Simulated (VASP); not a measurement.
# AlN (P6_3mc) in VASP: single point with HSE06

Aim: the single point of AlN with HSE06.

Program: VASP 6.6.1. These are calculated values, not measurements. Logs are shortened: lines on timing, memory, paths and dates and some standing lists are left out, and cuts for length are marked.

## 1. The cell of the first run

Symmetry: P6_3mc, No. 186, hexagonal system. Conventional cell: a = 3.130 Å, b = 3.130 Å, c = 5.018 Å, α = 90.00°, β = 90.00°, γ = 120.00°. Within 2.5 Å of Al (site symmetry 3m) lie 4 N at 1.90 to 1.91 Å. Within 2.5 Å of N (site symmetry 3m) lie 4 Al at 1.90 to 1.91 Å.

## 2. Single point, HSE06

POSCAR

```
AlN
1.0
    3.1302233403      0.0000000000      0.0000000000
   -1.5651116702      2.7108529323      0.0000000000
    0.0000000000      0.0000000000      5.0179965356
Al N
2 2
Direct
    0.3333333333      0.6666666667     -0.0007694124
    0.6666666667      0.3333333333      0.4992305876
    0.3333333333      0.6666666667      0.3807694124
    0.6666666667      0.3333333333      0.8807694124
```

INCAR.step1

```
PREC = Accurate
ENCUT = 520
EDIFF = 1E-5
ISMEAR = 0
SIGMA = 0.01
LREAL = F
LASPH = T
NELM = 100
ALGO = Normal
ISIF = 2
LWAVE = T
LCHARG = F
GGA = PE
NBANDS = 16
LUSENCCL = F
```

INCAR.step2

```
PREC = Accurate
ENCUT = 520
EDIFF = 1E-6
ISMEAR = 0
SIGMA = 0.01
LREAL = F
LASPH = T
NELM = 100
ALGO = Normal
ISIF = 2
LWAVE = F
LCHARG = F
GGA = PE
LHFCALC = T
HFSCREEN = 0.2079
PRECFOCK = Normal
ISTART = 1
NBANDS = 16
LUSENCCL = F
```

KPOINTS

```
regular mesh
0
Gamma
  6 6 4
```

Potentials or basis: VASP PAW PBE potentials, release 64 (Al, N).

Started as:

```
$ cat potpaw_PBE.64/Al/POTCAR potpaw_PBE.64/N/POTCAR > POTCAR
$ cp INCAR.step1 INCAR
$ mpirun -np 1 vasp_std > vasp.out
$ cp INCAR.step2 INCAR
$ mpirun -np 1 vasp_std > vasp.out
```

OUTCAR:

```text
PREC = Accurate
   ENCUT = 520
   EDIFF = 1E-6
   ISMEAR = 0
   LREAL = F
   LASPH = T
   NELM = 100
   ISIF = 2
   GGA = PE
   LHFCALC = T
   HFSCREEN = 0.2079
   PRECFOCK = Normal
   ISTART = 1

 ion  position               nearest neighbor table
   1  0.333  0.667  0.999-   4 1.90   4 1.90   4 1.90   3 1.91   2 3.09   2 3.09   2 3.09   2 3.09
                             2 3.09   2 3.09
   2  0.667  0.333  0.499-   3 1.90   3 1.90   3 1.90   4 1.91   1 3.09   1 3.09   1 3.09   1 3.09
                             1 3.09   1 3.09
   3  0.333  0.667  0.381-   2 1.90   2 1.90   2 1.90   1 1.91
   4  0.667  0.333  0.881-   1 1.90   1 1.90   1 1.90   2 1.91

  LATTYP: Found a hexagonal cell.
 ALAT       =     3.1302233403
 C/A-ratio  =     1.6030793940

  Lattice vectors:

 A1 = (   3.1302233403,   0.0000000000,   0.0000000000)
 A2 = (  -1.5651116702,   2.7108529323,   0.0000000000)
 A3 = (   0.0000000000,   0.0000000000,   5.0179965356)

Analysis of symmetry for initial positions (statically):
=====================================================================
 Subroutine PRICEL returns:
 Original cell was already a primitive cell.

 Routine SETGRP: Setting up the symmetry group for a
 hexagonal supercell.

 Subroutine GETGRP returns: Found 12 space group operations
 (whereof  6 operations were pure point group operations)
 out of a pool of 24 trial point group operations.

The static configuration has the point symmetry C_3v.
 The point group associated with its full space group is C_6v.

Analysis of symmetry for dynamics (positions and initial velocities):
=====================================================================
 Subroutine PRICEL returns:
 Original cell was already a primitive cell.

 Routine SETGRP: Setting up the symmetry group for a
 hexagonal supercell.

 Subroutine GETGRP returns: Found 12 space group operations
 (whereof  6 operations were pure point group operations)
 out of a pool of 24 trial point group operations.

The dynamic configuration has the point symmetry C_3v.
 The point group associated with its full space group is C_6v.

 Subroutine INISYM returns: Found 12 space group operations
 (whereof  6 operations are pure point group operations),
 and found     1 'primitive' translations

----------------------------------------------------------------------------------------

                                     Primitive cell

  volume of cell :      42.5806

  direct lattice vectors                    reciprocal lattice vectors
     3.130223340  0.000000000  0.000000000     0.319466022  0.184443794 -0.000000000
    -1.565111670  2.710852932  0.000000000     0.000000000  0.368887588  0.000000000
     0.000000000  0.000000000  5.017996536     0.000000000 -0.000000000  0.199282720

  length of vectors
     3.130223340  3.130223340  5.017996536     0.368887588  0.368887588  0.199282720

  position of ions in fractional coordinates (direct lattice)
     0.333333333  0.666666667  0.999230588
     0.666666667  0.333333333  0.499230588
     0.333333333  0.666666667  0.380769412
     0.666666667  0.333333333  0.880769412

  ion indices of the primitive-cell ions
   primitive index   ion index
                 1           1
                 2           2
                 3           3
                 4           4

----------------------------------------------------------------------------------------

 KPOINTS: regular mesh

Automatic generation of k-mesh.
 Grid dimensions read from file:
 generate k-points for:    6    6    4

 Generating k-lattice:

  Cartesian coordinates                     Fractional coordinates (reciprocal lattice)
     0.053244337  0.030740632 -0.000000000     0.166666667  0.000000000  0.000000000
     0.000000000  0.061481265  0.000000000     0.000000000  0.166666667  0.000000000
     0.000000000 -0.000000000  0.049820680     0.000000000  0.000000000  0.250000000

  Length of vectors
     0.061481265  0.061481265  0.049820680

  Shift w.r.t. Gamma in fractional coordinates (k-lattice)
     0.000000000  0.000000000  0.000000000

 Subroutine IBZKPT returns following result:
 ===========================================

 Found     21 irreducible k-points:

 Following reciprocal coordinates:
            Coordinates               Weight
  0.000000  0.000000  0.000000      1.000000
  0.166667  0.000000  0.000000      6.000000
  0.333333  0.000000  0.000000      6.000000
  0.500000  0.000000  0.000000      3.000000
  0.166667  0.166667  0.000000      6.000000
  0.333333  0.166667  0.000000     12.000000
[... 13 lines left out ...]
  0.333333  0.166667  0.500000     12.000000
  0.333333  0.333333  0.500000      2.000000
   k-points           NKPTS =     21   k-points in BZ     NKDIM =    144   number of bands    NBANDS=     16
   number of dos      NEDOS =    301   number of ions     NIONS =      4
   total plane-waves  NPLWV =  23040
   dimension x,y,z NGX =    24 NGY =   24 NGZ =   40
   dimension x,y,z NGXF=    48 NGYF=   48 NGZF=   80
   ions per type =               2   2
   NGX,Y,Z   is equivalent  to a cutoff of  12.75, 12.75, 13.25 a.u.
   NGXF,Y,Z  is equivalent  to a cutoff of  25.49, 25.49, 26.50 a.u.
 SYSTEM =  unknown system
   PREC   = accura    normal or accurate (medium, high low for compatibility)
   ISTART =      1    job   : 0-new  1-cont  2-samecut
   ICHARG =      0    charge: 1-file 2-atom 10-const
   ISPIN  =      1    spin polarized calculation?
   LNONCOLLINEAR =      F non collinear calculations
   LSORBIT =      F    spin-orbit coupling
   LASPH  =      T    aspherical Exc in radial PAW
   ENCUT  =  520.0 eV  38.22 Ry    6.18 a.u.   5.82  5.82  9.33*2*pi/ulx,y,z
   NELM   =    100;   NELMIN=  2; NELMDL=  0     # of ELM steps
   EDIFF  = 0.1E-05   stopping-criterion for ELM
   LREAL  =      F    real-space projection
   EDIFFG = 0.1E-04   stopping-criterion for IOM
   NSW    =      0    number of steps for IOM
   IBRION =     -1    ionic relax: 0-MD 1-quasi-New 2-CG
   NFREE  =      0    steps in history (QN), initial steepest desc. (CG)
   ISIF   =      2    stress and relaxation
   ISYM   =      3    0-nonsym 1-usesym 2-fastsym
   POTIM  = 0.5000    time-step for ionic-motion
   TEBEG  =    0.0;   TEEND  =   0.0 temperature during run
   PSTRESS=    0.0 pullay stress
   NELECT =      16.0000    total number of electrons
   NUPDOWN=      -1.0000    fix difference up-down
   EMIN   =  10.00;   EMAX   =-10.00  energy-range for DOS
   EFERMI =   0.00;   METHOD = LEGACY
   ISMEAR =     0;   SIGMA  =   0.01  broadening in eV -4-tet -1-fermi 0-gaus
   EFERMI_NEDOS =   21; number of points for ismear=-14 and -15
   IALGO  =     38    algorithm
   IMIX   =      1    mixing-type and parameters
     AMIX     =   0.40;   BMIX     =  1.00
     AMIX_MAG =   1.60;   BMIX_MAG =  1.00
  volume/ion in A,a.u.               =      10.65        71.84
  Fermi-wavevector in a.u.,A,eV,Ry     =   1.181347  2.232423 18.988040  1.395582
  Thomas-Fermi vector in A             =   2.317623
   LORBIT       =      0    0 simple, 1 ext, 2 COOP (PROOUT), +10 PAW based schemes
   GGA     = PE    functional components
   LHFCALC =     T    Hartree Fock is set to
   PRECFOCK=normal    Normal, Fast or Accurate (Low or Medium for compatibility)
   ENCUT4O =  -1.0   cutoff for four orbital integrals eV
   NKREDX  =     1    reduce k-point grid by
   NKREDY  =     1    reduce k-point grid by
   NKREDZ  =     1    reduce k-point grid by
   AEXX    =    0.2500 exact exchange contribution
   HFSCREEN=    0.2079 screening length (either q_TF or 0.3 A-1)
   HFSCREENC=   0.2079 screening length for correlation (either q_TF or 0.3 A-1)
   ENCUTFOCK=  -1.0 apply spherical cutoff to Coloumb kernel
   IVDW    =     0    specifies the selected vdW correction
   LEPSILON=     F    determine dielectric tensor
   LRPA    =     F    only Hartree local field effects (RPA)
 non-spin polarized calculation
 Gauss-broadening in eV      SIGMA  =   0.01
  energy-cutoff  :      520.00
  volume of cell :       42.58
 maximum number of plane-waves:      1170
 NGX is ok and might be reduce to    24
  NGX = 18; NGY = 18; NGZ = 28

 number of electron      15.9999998 magnetization

 Free energy of the ion-electron system (eV)
  ---------------------------------------------------
  ext. energy  EPLUGINS =         0.00000000
  ---------------------------------------------------
  free energy    TOTEN  =       -34.87615518 eV

  energy without entropy =      -34.87615518  energy(sigma->0) =      -34.87615518

 E-fermi :   5.1168     XC(G=0):  -8.9308

 val. band max:        5.0640286908   @ k =   0.0000   0.0000   0.0000
 cond. band min:      10.4365088357   @ k =   0.0000   0.0000   0.0000
 fundamental gap:      5.3724801448
 Fermi energy:         5.1168164935

 k-point     1 :       0.0000    0.0000    0.0000
  band No.  band energies     occupation
      1     -11.5145      2.00000
      2      -9.2940      2.00000
      3      -1.3491      2.00000
      4       4.1257      2.00000
      5       4.1257      2.00000
      6       4.8421      2.00000
[... 8 lines left out ...]
     15      19.7568      0.00000
     16      19.7568      0.00000

 k-point     2 :       0.1667    0.0000    0.0000
  band No.  band energies     occupation
      1     -11.1511      2.00000
      2      -9.0979      2.00000
      3      -0.9002      2.00000
      4       2.6293      2.00000
      5       3.4804      2.00000
      6       3.7061      2.00000
[... 8 lines left out ...]
     15      18.9949      0.00000
     16      19.4301      0.00000

 k-point     3 :       0.3333    0.0000    0.0000
  band No.  band energies     occupation
      1     -10.2178      2.00000
      2      -8.7502      2.00000
      3       0.2307      2.00000
      4       0.3512      2.00000
      5       1.4955      2.00000
      6       3.0674      2.00000
[... 8 lines left out ...]
     15      18.7440      0.00000
     16      21.1772      0.00000
[... 305 lines left out ...]
 k-point    20 :       0.3333    0.1667    0.5000
  band No.  band energies     occupation
      1      -9.1063      2.00000
      2      -9.1063      2.00000
      3      -0.4613      2.00000
      4      -0.4613      2.00000
      5       2.2664      2.00000
      6       2.2664      2.00000
[... 8 lines left out ...]
     15      20.1597      0.00000
     16      20.1597      0.00000

 k-point    21 :       0.3333    0.3333    0.5000
  band No.  band energies     occupation
      1      -8.8756      2.00000
      2      -8.8756      2.00000
      3      -0.1312      2.00000
      4      -0.1312      2.00000
      5       0.9694      2.00000
      6       0.9694      2.00000
[... 8 lines left out ...]
     15      20.4527      0.00000
     16      20.4527      0.00000

------------------------ aborting loop because EDIFF is reached ----------------------------------------

  FORCE on cell =-STRESS in cart. coord.  units (eV):
  Direction    XX          YY          ZZ          XY          YZ          ZX
  --------------------------------------------------------------------------------------
  -------------------------------------------------------------------------------------
  Total       -1.4499449     -1.4499449     -1.4333641      0.0000000     -0.0000000      0.0000000
  in kB      -54.5569948    -54.5569948    -53.9331089      0.0000000     -0.0000000      0.0000000
  external PRESSURE =     -54.3490328 kB  Pullay stress =       0.0000000 kB

 VOLUME and BASIS-vectors are now :
 -----------------------------------------------------------------------------
  energy-cutoff  :      520.00
  volume of cell :       42.58
      direct lattice vectors                 reciprocal lattice vectors
     3.130223340  0.000000000  0.000000000     0.319466022  0.184443794 -0.000000000
    -1.565111670  2.710852932  0.000000000     0.000000000  0.368887588  0.000000000
     0.000000000  0.000000000  5.017996536     0.000000000 -0.000000000  0.199282720

 POSITION                                       TOTAL-FORCE (eV/Angst)
 -----------------------------------------------------------------------------------
     -0.00000      1.80724      5.01414         0.000000      0.000000      0.001948
      1.56511      0.90362      2.50514        -0.000000     -0.000000      0.001948
     -0.00000      1.80724      1.91070         0.000000      0.000000     -0.001948
      1.56511      0.90362      4.41970        -0.000000      0.000000     -0.001948
 -----------------------------------------------------------------------------------
    total drift:                                0.000000     -0.000000      0.000355

  FREE ENERGIE OF THE ION-ELECTRON SYSTEM (eV)
  ---------------------------------------------------
  free  energy   TOTEN  =       -34.8761551764 eV

  energy  without entropy=      -34.8761551764  energy(sigma->0) =      -34.87615518
```

It took 42 min on 1 × NVIDIA H100 80GB with 1 thread of AMD EPYC 7R13 (Zen 3), shared host; peak memory 1.2 GiB.

Results:

| Item | Value |
| --- | --- |
| Free energy | -34.8762 eV |
| Pressure | -5.4 GPa |
| Band gap on the k mesh | 5.37 eV |

Levels at points of the mesh, in eV from the valence-band top:
```
           k point  band 6  band 7  band 8  band 9  band 10  band 11
(0.00, 0.00, 0.00)   -0.22   -0.22    0.00    5.37     7.95    12.29
(0.50, 0.00, 0.00)   -2.26   -1.86   -0.76    7.10     7.11     9.54
(0.00, 0.00, 0.50)   -0.59   -0.59   -0.59    7.77     7.77    11.82
(0.50, 0.00, 0.50)   -1.59   -1.47   -1.47    6.57     6.57    10.65
```

Caveat: the cell stands under tension; the PAW data sets were made with another functional, which shifts forces and pressure a little.
